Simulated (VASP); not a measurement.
Set up this calculation in VASP 6.6.1, as the native input.

```
Task                   : single point
Functional             : PBE
Potentials or basis    : VASP PAW PBE potentials, release 64 (Au, Tb)
Cutoff                 : 900 eV
k mesh                 : 18 × 18 × 18
Occupations            : methfessel-paxton, width 0.1 eV
Spin                   : collinear spin, ferromagnetic start
Starting moments       : [0.0, 6.0] μB
Further INCAR settings : ADDGRID = False; ALGO = Normal; EDIFF = 1e-08; NBANDS = 26
```

The structure of TbAu lies in POSCAR:

```
TbAu
1.0
    3.5760000000      0.0000000000      0.0000000000
    0.0000000000      3.5760000000      0.0000000000
    0.0000000000      0.0000000000      3.5760000000
Au Tb
1 1
Direct
    0.0000000000      0.0000000000      0.0000000000
    0.5000000000      0.5000000000      0.5000000000
```

These files were run (other wordings do the same):

INCAR

```
SYSTEM = TbAu
PREC = Accurate
ENCUT = 900
EDIFF = 1E-8
ISMEAR = 1
SIGMA = 0.1
LREAL = .False.
LASPH = .True.
NELM = 100
ALGO = Normal
ISIF = 2
LWAVE = .False.
LCHARG = .False.
ISPIN = 2
MAGMOM = 0 6
LORBIT = 11
LMAXMIX = 6
GGA = PE
NBANDS = 26
ADDGRID = .False.
```

KPOINTS

```
Automatic mesh
0
Gamma
  18 18 18
  0 0 0
```

Potentials or basis: VASP PAW PBE potentials, release 64 (Au, Tb).

Command:

```bash
$ cat potpaw_PBE.64/Au/POTCAR potpaw_PBE.64/Tb/POTCAR > POTCAR
$ mpirun -np 1 vasp_std > vasp.out
```

Results of the run:

- Pressure: 4.2 GPa
- Band gap on the k mesh: none (metal or under the smearing width)
- Net moment: 5.85 μB per cell
- Site moments: Au -0.00; Tb +5.67 μB
- Valence electrons inside the program's atomic spheres: Au 9.75; Tb 16.30

Caveat: the magnetic or orbital state may not be the lowest; without U or exact exchange the f levels are misplaced, which can shift volumes.

Wall time 20 min on 1 thread of Intel(R) Xeon(R) 6975P-C (Granite Rapids), on a shared host, peak memory 1.1 GiB.
